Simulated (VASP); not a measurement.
## Band edges against the vacuum: Ge(110)

Aim: ionisation energy and electron affinity of Ge(110), from a slab and a bulk run lined up through core potentials.

Program: VASP 6.6.1. Level of theory: r2SCAN; plane waves and PAW (Ge). Results are calculated unless marked as measured.

**What experiment says.**

For Ge, diamond (bulk germanium, literature value), “Evidence for spin-to-charge conversion by Rashba coupling in metallic states at the Fe/Ge(111) interface” (2016, pmc:5171917) quotes earlier work: lattice constant a (cubic lattice constant, quoted experimental value) 5.657 Å [quoted experimental value, passing remark in the paper's theory part; no source or …].

For Ge, diamond (Ge reference, 300 K), “Electronic and optical properties of SixGe1-x-ySny alloys lattice-matched to Ge” (2021, arxiv:2109.02782) gives, by photoreflectance: band gap (direct gap E0 (Gamma7c-Gamma8v)) 0.807 eV [room temperature; average of 10 fitting runs of the PR spectrum].

## 1. The structure

The structure is cubic, space group Fd-3m (No. 227). Conventional cell: a = 5.660 Å, b = 5.660 Å, c = 5.660 Å, α = 90.00°, β = 90.00°, γ = 90.00°. Ge has 4 Ge at 2.45 Å nearest.

Coordinates:

```cif
data_structure
_symmetry_space_group_name_H-M 'P 1'
_symmetry_Int_Tables_number 1
_cell_length_a 4.0022
_cell_length_b 4.0022
_cell_length_c 4.0022
_cell_angle_alpha 60.000
_cell_angle_beta 60.000
_cell_angle_gamma 60.000
_cell_volume 45.33
loop_
_atom_site_label
_atom_site_type_symbol
_atom_site_fract_x
_atom_site_fract_y
_atom_site_fract_z
_atom_site_occupancy
Ge1 Ge 0.00000 0.00000 0.00000 1
Ge2 Ge 0.25000 0.25000 0.25000 1
```

## 2. Relaxing the bulk crystal

The later steps need the crystal at this functional's own lattice; a raised cutoff keeps the stress reliable while the cell changes.

INCAR

```
SYSTEM = Ge
PREC = Accurate
ENCUT = 350
EDIFF = 1E-06
NELM = 120
ISMEAR = 0
SIGMA = 0.03
LREAL = .FALSE.
ALGO = Normal
METAGGA = R2SCAN
LASPH = .TRUE.
NBANDS = 10
LORBIT = 11
LWAVE = .FALSE.
LCHARG = .FALSE.
KPAR = 4
IBRION = 2
NSW = 40
ISIF = 3
EDIFFG = -0.02
POTIM = 0.4
```

POSCAR

```
Ge
1.0
    0.0000000000      2.8300000000      2.8300000000
    2.8300000000      0.0000000000      2.8300000000
    2.8300000000      2.8300000000      0.0000000000
Ge
2
Direct
    0.0000000000      0.0000000000      0.0000000000
    0.2500000000      0.2500000000      0.2500000000
```

KPOINTS

```
Automatic mesh
0
Gamma
6 6 6
0 0 0
```

PAW data sets: Ge (PBE family, release 64).

Launch:

```bash
mpirun -np 4 vasp_std
```

What it wrote:

```text
[banner, memory and clock lines left out]
running    4 mpi-ranks, on    1 nodes
 distrk:  each k-point on    1 cores,    4 groups
 distr:  one band on    1 cores,    1 groups

 POSCAR found type information on POSCAR Ge
 POSCAR found :  1 types and       2 ions
|                                                                             |
|               ----> ADVICE to this user running VASP <----                  |
|                                                                             |
|     You enforced a specific xc type in the INCAR file but a different       |
|     [... a line on the potential file left out ...]
|     I HOPE YOU KNOW WHAT YOU ARE DOING!                                     |
|                                                                             |

 LDA part: xc-table for (None), standard interpolation
 POSCAR, INCAR and KPOINTS ok, starting setup
 FFT: planning ... GRIDC
 FFT: planning ... GRID_SOFT
 FFT: planning ... GRID
 WAVECAR not read
 entering main loop
       N       E                     dE             d eps       ncg     rms          rms(c)
DAV:   1    -0.864852809442E+01   -0.86485E+01   -0.29643E+03   320   0.518E+02
DAV:   2    -0.278860341209E+02   -0.19238E+02   -0.18188E+02   438   0.809E+01
DAV:   3    -0.285030585242E+02   -0.61702E+00   -0.61569E+00   390   0.140E+01
DAV:   4    -0.285048414824E+02   -0.17830E-02   -0.17828E-02   372   0.865E-01
DAV:   5    -0.285048442885E+02   -0.28060E-05   -0.28062E-05   408   0.364E-02    0.319E+00
DAV:   6    -0.276836060853E+02    0.82124E+00   -0.22460E-01   336   0.295E+00    0.216E+00
DAV:   7    -0.276866053492E+02   -0.29993E-02   -0.12732E-01   352   0.230E+00    0.192E-01
DAV:   8    -0.276850847751E+02    0.15206E-02   -0.32481E-03   350   0.362E-01    0.126E-01
DAV:   9    -0.276854217090E+02   -0.33693E-03   -0.23651E-04   340   0.137E-01    0.188E-02
DAV:  10    -0.276854189422E+02    0.27667E-05   -0.95464E-06   418   0.255E-02    0.207E-02
DAV:  11    -0.276854241567E+02   -0.52145E-05   -0.15432E-06   356   0.109E-02    0.141E-03
DAV:  12    -0.276854244596E+02   -0.30284E-06   -0.25848E-08   206   0.150E-03
   1 F= -.27685424E+02 E0= -.27685424E+02  d E =-.276854E+02
 curvature:   0.00 expect dE= 0.000E+00 dE for cont linesearch  0.000E+00
 trial: gam= 0.00000 g(F)=  0.904E-47 g(S)=  0.208E-02 ort = 0.000E+00 (trialstep = 0.100E+01)
 search vector abs. value=  0.208E-02
 bond charge predicted
       N       E                     dE             d eps       ncg     rms          rms(c)
DAV:   1    -0.276864454749E+02   -0.10213E-02   -0.25852E-02   338   0.791E-01    0.128E-01
DAV:   2    -0.276863658154E+02    0.79659E-04   -0.57713E-04   342   0.170E-01    0.716E-02
DAV:   3    -0.276861796243E+02    0.18619E-03   -0.36690E-04   336   0.118E-01    0.222E-02
DAV:   4    -0.276861802194E+02   -0.59511E-06   -0.41737E-06   354   0.156E-02
   2 F= -.27686180E+02 E0= -.27686180E+02  d E =-.755760E-03
 trial-energy change:   -0.000756  1 .order   -0.000789   -0.002078    0.000499
 step:   0.7935(harm=  0.8062)  dis= 0.00000  next Energy=   -27.686232 (dE=-0.808E-03)
 bond charge predicted
       N       E                     dE             d eps       ncg     rms          rms(c)
DAV:   1    -0.276862415851E+02   -0.61961E-04   -0.11308E-03   340   0.167E-01    0.263E-02
DAV:   2    -0.276862393502E+02    0.22349E-05   -0.24511E-05   342   0.354E-02    0.148E-02
DAV:   3    -0.276862341578E+02    0.51924E-05   -0.15762E-05   340   0.244E-02    0.465E-03
DAV:   4    -0.276862345458E+02   -0.38804E-06   -0.16612E-07   184   0.320E-03
   3 F= -.27686235E+02 E0= -.27686235E+02  d E =-.810086E-03
 curvature:  -0.40 expect dE=-0.361E-07 dE for cont linesearch -0.361E-07
 trial: gam=-0.00654 g(F)=  0.129E-47 g(S)=  0.900E-07 ort = 0.137E-04 (trialstep = 0.959E+00)
 search vector abs. value=  0.104E-09
 reached required accuracy - stopping structural energy minimisation
```

Wall time 26 s (4 MPI ranks of AMD EPYC 7R43, shared host); peak memory 0.41 GiB; 99 s of CPU time.

Lines that name or quote the potential files are left out of all logs, and their timing lines are given in words.

From OUTCAR (step 2):

```text
ion  position               nearest neighbor table
   1  0.000  0.000  0.000-   2 2.45   2 2.45   2 2.45   2 2.45
   2  0.250  0.250  0.250-   1 2.45   1 2.45   1 2.45   1 2.45

  LATTYP: Found a face centered cubic cell.
 ALAT       =     5.6600000000

 Subroutine GETGRP returns: Found 48 space group operations
 (whereof 24 operations were pure point group operations)

The static configuration has the point symmetry T_d .
 The point group associated with its full space group is O_h .

 Found     16 irreducible k-points:

   k-points           NKPTS =     16   k-points in BZ     NKDIM =     16   number of bands    NBANDS=     10

   dimension x,y,z NGX =    24 NGY =   24 NGZ =   24
   dimension x,y,z NGXF=    48 NGYF=   48 NGZF=   48

   ENCUT  =  350.0 eV  25.72 Ry    5.07 a.u.   6.11  6.11  6.11*2*pi/ulx,y,z

   NELECT =       8.0000    total number of electrons

 k-points in reciprocal lattice and weights: Automatic mesh
   0.00000000  0.00000000  0.00000000       0.005
   0.16666667  0.00000000  0.00000000       0.037
   0.33333333  0.00000000  0.00000000       0.037
   0.50000000  0.00000000  0.00000000       0.019
   0.16666667  0.16666667  0.00000000       0.028
   0.33333333  0.16666667  0.00000000       0.111
   0.50000000  0.16666667  0.00000000       0.111
  -0.33333333  0.16666667  0.00000000       0.111
  -0.16666667  0.16666667  0.00000000       0.056
[...]
-0.33333333  0.33333333  0.16666667       0.111
  -0.33333333  0.50000000  0.16666667       0.056

 average (electrostatic) potential at core
       1 -37.1090       2 -37.1090

 E-fermi :   3.5982

 k-point     1 :       0.0000    0.0000    0.0000
  band No.  band energies     occupation
      1      -9.7506      2.00000
      2       3.4712      2.00000
      3       3.4712      2.00000
      4       3.4712      2.00000
      5       3.8623      0.00000
      6       6.1983      0.00000
      7       6.1983      0.00000
      8       6.1983      0.00000
      9      10.4900      0.00000
    ...

 k-point     2 :       0.1667    0.0000    0.0000
  band No.  band energies     occupation
      1      -9.4020      2.00000
      2       0.2831      2.00000
      3       2.9301      2.00000
      4       2.9301      2.00000
      5       4.6977      0.00000
      6       6.9168      0.00000
      7       6.9168      0.00000
      8       7.9612      0.00000
      9      11.8719      0.00000
    ...

 k-point     3 :       0.3333    0.0000    0.0000
  band No.  band energies     occupation
      1      -8.4371      2.00000
      2      -2.7732      2.00000
      3       2.2555      2.00000
      4       2.2555      2.00000
      5       4.1466      0.00000
      6       7.4856      0.00000
      7       7.4856      0.00000
      8      10.9747      0.00000
      9      11.9058      0.00000
    ...

  Total        0.0012470      0.0012470      0.0012470      0.0000000     -0.0000000      0.0000000
  in kB        0.0436916      0.0436916      0.0436916      0.0000000     -0.0000000      0.0000000
  external PRESSURE =       0.0436916 kB  Pullay stress =       0.0000000 kB

  energy-cutoff  :      350.00
  volume of cell :       45.73
      direct lattice vectors                 reciprocal lattice vectors
    -0.000000000  2.838209230  2.838209230    -0.176167421  0.176167421  0.176167421
     2.838209230 -0.000000000  2.838209230     0.176167421 -0.176167421  0.176167421
     2.838209230  2.838209230 -0.000000000     0.176167421  0.176167421 -0.176167421

 POSITION                                       TOTAL-FORCE (eV/Angst)
 -----------------------------------------------------------------------------------
      0.00000      0.00000      0.00000         0.000000     -0.000000     -0.000000
      1.41910      1.41910      1.41910        -0.000000      0.000000      0.000000
 -----------------------------------------------------------------------------------
    total drift:                               -0.000000     -0.000000      0.000000

  FREE ENERGIE OF THE ION-ELECTRON SYSTEM (eV)
  ---------------------------------------------------
  free  energy   TOTEN  =       -27.6862345458 eV

  energy  without entropy=      -27.6862345458  energy(sigma->0) =      -27.68623455

 reached required accuracy - stopping structural energy minimisation

 total charge
# of ion       s       p       d       tot
------------------------------------------
    1        1.117   1.290   0.064   2.472
    2        1.117   1.290   0.064   2.472
--------------------------------------------------
tot          2.235   2.581   0.128   4.944

[... 3 further parts left out ...]
```

The PAW data sets were made with PBE, which is usual practice but a small mismatch for other functionals. The data set Ge keeps the semicore shell frozen, which is cheaper and a little less accurate. The run keeps the 48 symmetry operations of its start, so it cannot find a distortion of lower symmetry.

The steps of the relaxation:

| step | energy less that of the first step (eV) | largest force (eV/Å) | pressure (GPa) | volume (Å³) |
| --- | --- | --- | --- | --- |
| 1 | 0.0000 | 0.0000 | 0.67 | 45.33 |
| 2 | -0.0008 | 0.0000 | -0.16 | 45.83 |
| 3 | -0.0008 | 0.0000 | 0.00 | 45.73 |

| conventional cell, symmetrised | before | after | change |
| --- | --- | --- | --- |
| a (Å) | 5.660 | 5.676 | +0.3 % |
| b (Å) | 5.660 | 5.676 | +0.3 % |
| c (Å) | 5.660 | 5.676 | +0.3 % |
| volume (Å³/atom) | 22.67 | 22.86 | +0.9 % |

The relaxed structure:

```xyz
2
Lattice="0.0000 2.8382 2.8382 2.8382 0.0000 2.8382 2.8382 2.8382 0.0000" Properties=species:S:1:pos:R:3 pbc="T T T"
Ge    0.0000    0.0000    0.0000
Ge    1.4191    1.4191    1.4191
```

Numbers from this step:

```yaml
electronic_cycles: 20
electrons: 8
free_energy_toten: -27.69 eV
fermi_energy: 3.598 eV
```

The run ended after 3 ionic steps, 0.001 eV below its first step, once forces and stress met EDIFFG = -0.02.

## 3. Band edges of the bulk

A static bulk run at the slab's cutoff gives the band edges and the core potentials that tie them to the slab.

INCAR

```
SYSTEM = Ge
PREC = Normal
ENCUT = 320
EDIFF = 1E-06
NELM = 120
ISMEAR = 0
SIGMA = 0.03
LREAL = .FALSE.
ALGO = Normal
METAGGA = R2SCAN
LASPH = .TRUE.
NBANDS = 10
LORBIT = 11
LWAVE = .FALSE.
LCHARG = .FALSE.
KPAR = 4
```

POSCAR

```
Ge
1.0
    0.0000000000      2.8382092299      2.8382092299
    2.8382092299      0.0000000000      2.8382092299
    2.8382092299      2.8382092299      0.0000000000
Ge
2
Direct
    0.0000000000      0.0000000000      0.0000000000
    0.2500000000      0.2500000000      0.2500000000
```

KPOINTS

```
Automatic mesh
0
Gamma
13 13 13
0 0 0
```

Launch:

```bash
mpirun -np 4 vasp_std
```

What it wrote:

```text
[banner, memory and clock lines left out]
running    4 mpi-ranks, on    1 nodes
 distrk:  each k-point on    1 cores,    4 groups
 distr:  one band on    1 cores,    1 groups

 POSCAR found type information on POSCAR Ge
 POSCAR found :  1 types and       2 ions
 [... a notice as in an earlier step ...]

 LDA part: xc-table for (None), standard interpolation
 POSCAR, INCAR and KPOINTS ok, starting setup
 FFT: planning ... GRIDC
 FFT: planning ... GRID_SOFT
 FFT: planning ... GRID
 WAVECAR not read
 entering main loop
       N       E                     dE             d eps       ncg     rms          rms(c)
DAV:   1    -0.108437186372E+02   -0.10844E+02   -0.25460E+03  1680   0.460E+02
DAV:   2    -0.280747008323E+02   -0.17231E+02   -0.16614E+02  2240   0.773E+01
DAV:   3    -0.285482989465E+02   -0.47360E+00   -0.47295E+00  2058   0.129E+01
DAV:   4    -0.285494103410E+02   -0.11114E-02   -0.11113E-02  2040   0.703E-01
DAV:   5    -0.285494119842E+02   -0.16432E-05   -0.16431E-05  1960   0.273E-02    0.313E+00
DAV:   6    -0.277207645969E+02    0.82865E+00   -0.22125E-01  1774   0.289E+00    0.212E+00
DAV:   7    -0.277254473747E+02   -0.46828E-02   -0.12239E-01  1964   0.223E+00    0.195E-01
DAV:   8    -0.277237940969E+02    0.16533E-02   -0.33896E-03  1850   0.368E-01    0.127E-01
DAV:   9    -0.277241190929E+02   -0.32500E-03   -0.24534E-04  1836   0.137E-01    0.200E-02
DAV:  10    -0.277241145818E+02    0.45111E-05   -0.90579E-06  2126   0.247E-02    0.229E-02
DAV:  11    -0.277241205732E+02   -0.59914E-05   -0.19337E-06  1818   0.122E-02    0.144E-03
DAV:  12    -0.277241209376E+02   -0.36441E-06   -0.30877E-08  1026   0.160E-03
   1 F= -.27724121E+02 E0= -.27724121E+02  d E =-.214448E-22
```

Elapsed: 17 s, on 4 MPI ranks; peak memory 0.37 GiB; 66 s of CPU time.

From OUTCAR (step 3):

```text
  LATTYP: Found a face centered cubic cell.
 ALAT       =     5.6764184598

 Found     84 irreducible k-points:

   k-points           NKPTS =     84   k-points in BZ     NKDIM =     84   number of bands    NBANDS=     10

   dimension x,y,z NGX =    18 NGY =   18 NGZ =   18
   dimension x,y,z NGXF=    36 NGYF=   36 NGZF=   36

   ENCUT  =  320.0 eV  23.52 Ry    4.85 a.u.   5.85  5.85  5.85*2*pi/ulx,y,z

   NELECT =       8.0000    total number of electrons

 E-fermi :   3.6605

 k-point     1 :       0.0000    0.0000    0.0000
  band No.  band energies     occupation
      1      -9.7597      2.00000
      2       3.4625      2.00000
      3       3.4625      2.00000
      4       3.4625      2.00000
      5       3.8516      0.00000
      6       6.1919      0.00000
      7       6.1919      0.00000
      8       6.1919      0.00000
      9      10.4889      0.00000
    ...

 k-point     2 :       0.0769    0.0000    0.0000
  band No.  band energies     occupation
      1      -9.6847      2.00000
      2       2.1228      2.00000
      3       3.3138      2.00000
      4       3.3138      2.00000
      5       4.6626      0.00000
      6       6.3909      0.00000
      7       6.3909      0.00000
      8       6.5595      0.00000
      9      10.8705      0.00000
    ...

  Total        0.0353592      0.0353592      0.0353592     -0.0000000     -0.0000000      0.0000000
  in kB        1.2389396      1.2389396      1.2389396     -0.0000000     -0.0000000      0.0000000
  external PRESSURE =       1.2389396 kB  Pullay stress =       0.0000000 kB

  energy-cutoff  :      320.00
  volume of cell :       45.73
      direct lattice vectors                 reciprocal lattice vectors
     0.000000000  2.838209230  2.838209230    -0.176167421  0.176167421  0.176167421
     2.838209230  0.000000000  2.838209230     0.176167421 -0.176167421  0.176167421
     2.838209230  2.838209230  0.000000000     0.176167421  0.176167421 -0.176167421

 POSITION                                       TOTAL-FORCE (eV/Angst)
 -----------------------------------------------------------------------------------
      0.00000      0.00000      0.00000        -0.000000     -0.000000     -0.000000
      1.41910      1.41910      1.41910         0.000000      0.000000      0.000000
 -----------------------------------------------------------------------------------
    total drift:                               -0.000000     -0.000000      0.000000

  FREE ENERGIE OF THE ION-ELECTRON SYSTEM (eV)
  ---------------------------------------------------
  free  energy   TOTEN  =       -27.7241209376 eV

  energy  without entropy=      -27.7241209376  energy(sigma->0) =      -27.72412094

 total charge
# of ion       s       p       d       tot
------------------------------------------
    1        1.124   1.283   0.064   2.471
    2        1.124   1.283   0.064   2.471
--------------------------------------------------
tot          2.248   2.566   0.128   4.941

[... 2 parts as in an earlier step ...]

[... 7 further parts left out ...]
```

The gap is read on the k-mesh alone, so it is an upper bound where the band edges lie off the mesh.

Numbers from this step:

| Quantity | Value |
| --- | --- |
| electronic cycles | 12 |
| free energy (TOTEN) | -27.72 eV |
| Fermi energy | 3.660 eV |
| metallic | no |
| gap on the k-mesh | 0.3891 eV |
| least direct gap on the k-mesh | 0.3891 eV |

(Part 1 of 3 ends here.)

[Lines on the potential files, build, host, timing and source positions are cut from VASP's logs without a mark.]

[Logs are printed without paths, hosts, clocks, repeated set-up lines and the standing remarks that a program may print on its own settings, such as how far it seeks lower states.]

[Hosts, paths, dates, database ids (printed as entryN), source tags and the programs' standing remarks are cut or masked in the printed files.]

[Runs that stopped without an error message from VASP are left out.]

[In band tables of VASP the shares of atoms and orbitals are scaled to a sum of 1 inside the atoms' spheres.]
